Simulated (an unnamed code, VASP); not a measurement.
# SnO2 (Cassiterite) in two plane-wave programs, part 3 of 3

Aim: how closely do two programs agree when they are given the same cell, functional and k mesh? The cell is taken from a series of runs on this material, whose earlier steps may have relaxed, scaled, displaced or heated it; both programs get it as it stands.

VASP 6.6.1 and the unnamed code.

So far: The structure; VASP: zone-centre phonons, LDA.

## (3) the unnamed code: zone-centre phonons, LDA

Level of this step: the unnamed code beside VASP: Kohn-Sham DFT, plane waves, LDA (unnamed code).

The unnamed code runs on its default PAW (the set named soft_2) files.

The same cell, functional (in two slightly different forms) and mesh now go to the unnamed code, which takes its cutoff from its data sets.

Input file input.yaml:

```yaml
crystal:
  lattice:
    - [4.738, 0.0, 0.0]
    - [0.0, 4.738, 0.0]
    - [0.0, 0.0, 3.1865]
  atoms:
    - { symbol: Sn, position: [0.0, 0.0, 0.0] }
    - { symbol: Sn, position: [0.5, 0.5, 0.5] }
    - { symbol: O, position: [0.3060852451, 0.3060852451, 0.0] }
    - { symbol: O, position: [0.1939147549, 0.8060852451, 0.5] }
    - { symbol: O, position: [0.6939147549, 0.6939147549, 0.0] }
    - { symbol: O, position: [0.8060852451, 0.1939147549, 0.5] }
kpoints:
  mp_grid: { grid: [6, 6, 8] }
hamiltonian:
  xc: lda
scf:
  occupations: { method: fixed }
output:
  eigenvalues: true
phonons:
  method: dfpt
  dielectric: true
  rigid_motions: translations
```

Command:

```
$ dft run input.yaml --threads 4 --pin off --max-ram 9216MiB --backend cpu --events-out ev --progress --plain --runs-dir out
```

Numbers of over 12 decimals in the logs are rounded to 6 here.

What it wrote:

```text
Engine: dft, aarch64-unknown-linux-gnu
Pseudopotentials: kind: paw
Pseudopotential: Sn, paw, valence charge 14, recommended cutoff 420 eV (normal), Sn.paw
Pseudopotential: O, paw, valence charge 6, recommended cutoff 420 eV (normal), O.paw
Functional definition: SPW92
  exchange = slater_x
  correlation = pw_c
Crystal: 6 atoms, lattice volume = 71.533 Å³
Basis set: ecut = 420 eV, 1411 PW (Γ), exchange–correlation on 64×64×48 points (8 copies of the dense FFT grid, shifted against one another)
Bands: 32, of which v1, the nominal top of the filled ones, is band 26 counted from 1 (25 counted from 0)
Symmetry: 16 space group operations
k-points: 148 of 288 (irreducible under 1 space group operation, time reversal used)
Non-local potential: Sn, projectors of the file, l = 0: 2, l = 1: 2, l = 2: 2, l = 3: 2
Non-local potential: O, projectors of the file, l = 0: 2, l = 1: 2, l = 2: 1
PAW form: soft (Blöchl's): semilocal exchange-correlation on the pseudo side does not see the compensation charge
PAW frozen core: Sn, regenerated for the run's functional, and the local potential with it (the file was generated under x = pbe(κ = 0.804, μ = 0.219515), c = pbe(β = 0.066725))
PAW frozen core: O, regenerated for the run's functional, and the local potential with it (the file was generated under x = pbe(κ = 0.804, μ = 0.219515), c = pbe(β = 0.066725))
PAW one-centre angular grid: Sn, 590 points (default); XC on 64 Gauss nodes
PAW one-centre angular grid: O, 110 points (default); XC on 64 Gauss nodes
Initial density: superposition of atomic densities (neutral atoms: chi_scale 0, normalization atom), corrected by the library's trained network
Initial wavefunctions: pseudopotential atomic-orbital guess
Functional: x = slater, c = lda
SCF iter   1: F=—  HF=-13980.425339 eV  |F-HF|=—  |Δ(HF+E_count)|=         —  Δρ=1.89e-2  dr2=2.12e-1  ethr=1.77e-3  ⟨swp⟩=4.6  Hψ=17680  notcnv=0  defer=590
preconditioner: auto → Resta (q_TF=auto, 2.587 Å⁻¹)  ε∞=3.7  [insulator: Δε(μ)=0.941 eV  Ē_g=19.406 eV  n_scr=18 (ndim 8)  ℏωp=31.7 eV  f_vac=0.027  ε∞_Penn≈3.7]
SCF iter   2: F=—  HF=-13980.364005 eV  |F-HF|=—  |Δ(HF+E_count)|=   6.13e-2  Δρ=4.90e-3  dr2=6.85e-3  ethr=4.08e-4  ⟨swp⟩=2.3  Hψ=7716  notcnv=0  defer=592
SCF iter   3: F=—  HF=-13980.361761 eV  |F-HF|=—  |Δ(HF+E_count)|=   2.24e-3  Δρ=2.12e-3  dr2=1.68e-3  ethr=1.32e-5  ⟨swp⟩=2.0  Hψ=8516  notcnv=0  defer=592
SCF iter   4: F=—  HF=-13980.361213 eV  |F-HF|=—  |Δ(HF+E_count)|=   5.48e-4  Δρ=3.77e-4  dr2=7.31e-5  ethr=3.23e-6  ⟨swp⟩=3.0  Hψ=7913  notcnv=0  defer=506
SCF iter   5: F=—  HF=-13980.361208 eV  |F-HF|=—  |Δ(HF+E_count)|=   5.58e-6  Δρ=7.64e-5  dr2=3.11e-6  ethr=1.41e-7  ⟨swp⟩=1.5  Hψ=5340  notcnv=0  defer=262
SCF iter   6: F=—  HF=-13980.361207 eV  |F-HF|=—  |Δ(HF+E_count)|=   2.18e-7  Δρ=1.07e-5  dr2=7.16e-8  ethr=5.99e-9  ⟨swp⟩=2.2  Hψ=6554  notcnv=0  defer=262
SCF iter   7: F=—  HF=-13980.361207 eV  |F-HF|=—  |Δ(HF+E_count)|=   1.25e-8  Δρ=1.54e-6  dr2=1.99e-9  ethr=1.38e-10  ⟨swp⟩=2.7  Hψ=8114  notcnv=0  defer=262
SCF iter   8: F=-13980.361207 eV  HF=-13980.361207 eV  |F-HF|=5.46e-12  |Δ(HF+E_count)|=  2.44e-10  Δρ=2.57e-7  dr2=5.06e-11  ethr=1.00e-12  ⟨swp⟩=12.9  Hψ=32021  notcnv=0
SCF 1 converged in 8 iterations: F = -13980.361207 eV  dr2 = 5.06e-11
  greatest PAW one-centre occupation: 0.998 electrons in one spin orbital (limit 2), on the Sn atom at site 0 (counted from 0), in its partial waves of l = 2
DFPT response loops at Γ: preconditioner auto → Resta (q_TF=auto, 2.587 Å⁻¹)  ε∞=7.3 (no band partly filled); β = 1.00, the filter's whole step (`scf.mixing.beta` (0.50) is not read by the response loops at its default; to damp them type it under 1.00, their step now; it binds the ground state too); Broyden in place of MSR1
── the response to a field inside a basis, on 6×6×8 k-points: an SCF that follows is theirs, and a resumed run solves both again ──
Bands: 27, of which v1, the nominal top of the filled ones, is band 26 counted from 1 (25 counted from 0)
k-points: 24 of 288
Initial density: handed on by an earlier stage of this run
Initial wavefunctions: pseudopotential atomic-orbital guess (no wavefunctions were taken with the density)
Eigensolver: Dense (24 Hₖ)
SCF iter   1: F=—  HF=-13980.342114 eV  |F-HF|=—  |Δ(HF+E_count)|=         —  Δρ=7.18e-4  dr2=6.87e-5  ethr=1.00e-1
preconditioner: auto → Resta (q_TF=auto, 2.587 Å⁻¹)  ε∞=4.8  [insulator: Δε(μ)=1.831 eV  Ē_g=16.189 eV  n_scr=18 (ndim 8)  ℏωp=31.7 eV  f_vac=0.017  ε∞_Penn≈4.8]
SCF iter   2: F=—  HF=-13980.342088 eV  |F-HF|=—  |Δ(HF+E_count)|=   2.60e-5  Δρ=3.08e-4  dr2=1.69e-5  ethr=1.32e-7
SCF iter   3: F=—  HF=-13980.342083 eV  |F-HF|=—  |Δ(HF+E_count)|=   4.38e-6  Δρ=1.12e-4  dr2=1.68e-6  ethr=3.24e-8
SCF iter   4: F=-13980.342083 eV  HF=-13980.342083 eV  |F-HF|=4.66e-9  |Δ(HF+E_count)|=   5.82e-7  Δρ=5.87e-6  dr2=2.16e-8  ethr=3.22e-9
SCF 1 converged in 4 iterations: F = -13980.342083 eV  dr2 = 2.16e-8
  greatest PAW one-centre occupation: 0.998 electrons in one spin orbital (limit 2), on the Sn atom at site 1 (counted from 0), in its partial waves of l = 2
DFPT response loops at Γ: preconditioner auto → Resta (q_TF=auto, 2.587 Å⁻¹)  ε∞=5.7 (no band partly filled); β = 1.00, the filter's whole step (`scf.mixing.beta` (0.50) is not read by the response loops at its default; to damp them type it under 1.00, their step now; it binds the ground state too); Broyden in place of MSR1
WARN: field response: ε∞ stands inside a basis, on 6×6×8 points; the force constants stand on the 6×6×8 k-mesh, whose period is 11.70 times the interband length at k = (0.0000, 0.0000, 0.0000), direct gap 1.112 eV, under 14: take them and everything formed from them as unconverged, and compare with a denser kpoints.mp_grid
SCF converged after 8 iterations
Free energy (F): -13980.361207 eV
Harris-Foulkes:  -13980.361207 eV  (|F-HF|=5.46e-12)
Internal energy: -13980.361207 eV  (E = F + TS)
E sigma→0 (E₀):  -13980.361207 eV
Fermi energy:    9.163423 eV
--- Per-component energies (eV) ---
  E_band       = -131.504534
  E_kinetic    = 1080.971477
  E_local      = -2864.716375  (includes V_loc(G=0)·N_el)
  E_nonlocal   = 150.966035
  E_hartree    = 1480.092835
  E_xc         = -1041.916362
  E_vxc        = -564.318309  (∫ρ·V_xc dr)
  E_paw        = -8602.613343  (= ΣΔE_a)
  E_vpaw       = -894.603129  (= ΣTr[D̂ρ^β])
  E_aug_tail   = 0.010188  (compensation charges beyond the density's cutoff)
  E_ewald      = -4184.393145
  E_core_change = 1.237482  (= ΣΔE_core)
  E_smearing   = -0.000000  (= −TS)
  E_closure    = 0.000000  (closes the sum)
  Σ components = -13980.361207   (vs F -13980.361207, Δ=0.00e0)
--- Band table (eV; the first three rows and the last of 148) ---
  k-point 0: bands = [... 22 lower, 7.8988, 8.3612, 8.3612, 9.1634, 10.2756, 15.1035, 15.2598, 15.2598, ... 2 higher]
  k-point 1: bands = [... 22 lower, 7.3100, 8.3962, 8.3962, 9.0284, 11.2440, 15.4217, 15.9163, 15.9163, ... 2 higher]
  k-point 2: bands = [... 22 lower, 6.6107, 8.2964, 8.2964, 8.6465, 12.8363, 15.8844, 17.3494, 17.3494, ... 2 higher]
  k-point 147: bands = [... 22 lower, 8.1789, 8.1789, 8.3162, 8.3162, 13.8125, 13.8125, 17.7966, 17.7966, ... 2 higher]
--- Phonons (Γ-DFPT): 4 representative perturbations + reference, on 148 of 288 k-points (Σ response iterations 12) ---
  k mesh reduced under 1 symmetry operation, with k and −k counted as one. Each operation leaves every solved perturbation unchanged. A smaller set is not considered because the run solves the response to a homogeneous field
  ASR residual: 1.372e-4 → 0.000e0 eV/Å²; symmetrization residual: 2.331e-6 eV/Å²
  ASR residual per site (eV/Å²): 1.37e-4 1.37e-4 4.20e-5 4.20e-5 4.20e-5 4.20e-5
  Γ frequencies (cm⁻¹): 0.00 0.00 0.00 107.83 146.04 225.16 225.16 277.55 277.55 347.17 458.64 463.66 463.66 555.25 589.53 589.53 619.90 747.60
  ε∞ (high-frequency dielectric tensor):
        4.455450     0.000000     0.000000
        0.000000     4.455450     0.000000
        0.000000     0.000000     4.782705
  ε⁰ (static dielectric tensor: ions relaxed, cell fixed):
       13.038290    -0.000000     0.000000
       -0.000000    13.038290    -0.000000
        0.000000    -0.000000    10.100881
  ε⁰ − ε∞ (ionic part):
        8.582840    -0.000000     0.000000
       -0.000000     8.582840    -0.000000
        0.000000    -0.000000     5.318176
  softest optical mode at Γ: 107.83 cm⁻¹; the repairs (sum rule, projections) moved no ω² at Γ by more than (1.21 cm⁻¹)²
  Born effective charges Z* (e; rows j = field, columns β = displacement):
    site 0:
         4.12523    0.47187    0.00000
         0.47187    4.12523    0.00000
         0.00000    0.00000    4.52703
    site 1:
         4.12523   -0.47187    0.00000
        -0.47187    4.12523    0.00000
         0.00000    0.00000    4.52703
    site 2:
        -2.06261   -0.73769   -0.00000
        -0.73769   -2.06261   -0.00000
        -0.00000   -0.00000   -2.26351
    site 3:
        -2.06261    0.73769   -0.00000
         0.73769   -2.06261    0.00000
        -0.00000   -0.00000   -2.26351
    site 4:
        -2.06261   -0.73769   -0.00000
        -0.73769   -2.06261   -0.00000
        -0.00000   -0.00000   -2.26351
    site 5:
[...]
Z* charge neutrality: 9.799e-3 e pre-enforcement
  solved inside a basis spanned on kpoints, on 6×6×8 k-points, its susceptibility summed on 10×10×14: ε∞ is read to err by 1.8e-2, Z* by 4.0e-2 e (field_mesh: kpoints solves on kpoints); Z* is corrected for what the basis lacks
  optical modes at Γ without the LO–TO term, one row a degenerate level:
      ω (cm⁻¹)  modes    IR ((D/Å)²/amu)
[...]
optical modes at Γ + LO–TO along q̂ = [1.0000, 0.0000, 0.0000]:
      ω (cm⁻¹)  modes    IR ((D/Å)²/amu)
[...]
optical modes at Γ + LO–TO along q̂ = [0.0000, 1.0000, 0.0000]:
      ω (cm⁻¹)  modes    IR ((D/Å)²/amu)
[...]
optical modes at Γ + LO–TO along q̂ = [0.0000, 0.0000, 1.0000]:
      ω (cm⁻¹)  modes    IR ((D/Å)²/amu)
[...]
277.55      2             4.8908
        347.17      1             0.0000
        463.66      2             0.0000
        555.25      1             0.0000
        589.53      2            44.3735
        619.90      1             0.0000
        666.52      1            37.5184
        747.60      1             0.0000
```

Run time: 72 s. Hardware: 4 threads of Arm Neoverse V2, shared host; peak memory 1.6 GiB.

## (4) Side by side

Known differences besides the potentials themselves: fixed occupations in the unnamed code, narrow Gaussian smearing in VASP; VASP's response is taken on the typed mesh, the unnamed code refines its own for the field response alone; the cutoff is 420 eV in the unnamed code and 600 eV in VASP; VASP's log shows a relativistic correction to its local exchange, the unnamed code's none; VASP's log repeats an internal error in its field response. Total energies have different zeros and are not compared.

Both answers:

```tsv
quantity	unnamed code	VASP	difference
ε∞ xx	4.46	4.36	+2.20 %
ε∞ yy	4.46	4.36	+2.20 %
ε∞ zz	4.78	4.64	+3.01 %
Born charge of Sn1 (mean of the diagonal) (e)	4.26	4.20	+0.06
Born charge of O3 (mean of the diagonal) (e)	-2.13	-2.10	-0.03
optical mode 1 (cm⁻¹)	107.8	104.6	+3.07 %
optical mode 2 (cm⁻¹)	146.0	147.1	-0.70 %
optical mode 3 to 4 (cm⁻¹)	225.2	225.7	-0.25 %
optical mode 5 to 6 (cm⁻¹)	277.6	280.1	-0.91 %
optical mode 7 (cm⁻¹)	347.2	348.7	-0.44 %
optical mode 8 (cm⁻¹)	458.6	465.5	-1.47 %
optical mode 9 to 10 (cm⁻¹)	463.7	468.7	-1.08 %
optical mode 11 (cm⁻¹)	555.2	561.1	-1.04 %
optical mode 12 to 13 (cm⁻¹)	589.5	597.7	-1.37 %
optical mode 14 (cm⁻¹)	619.9	625.4	-0.87 %
optical mode 15 (cm⁻¹)	747.6	754.2	-0.88 %
```

Modes are paired by rising frequency, not by their patterns, so a pair may set unlike modes beside each other; they are those without the splitting of longitudinal modes.

## (5) Results

- r.m.s. difference of the optical zone-centre modes, each program's sorted by frequency (zone-centre phonons, LDA): 4.9 cm⁻¹
- difference in optical mode 1 (zone-centre phonons, LDA): +3.1 %

The r.m.s. difference of the optical zone-centre modes, each program's sorted by frequency is 4.9 cm⁻¹ (zone-centre phonons, LDA). Among the rows given in per cent, the largest difference of the zone-centre phonons, LDA pair is in optical mode 1, +3.1 %. How closely two codes agree says nothing of how well the functional describes the real material.

[Lines on the potential files, build, host, timing and source positions are cut from VASP's logs without a mark.]

[Logs are printed without paths, hosts, clocks, repeated set-up lines and the standing remarks that a program may print on its own settings, such as how far it seeks lower states.]

[Hosts, paths, dates, database ids (printed as entryN), source tags and the programs' standing remarks are cut or masked in the printed files.]

[VASP runs that did not converge can be left out without a line of their own.]
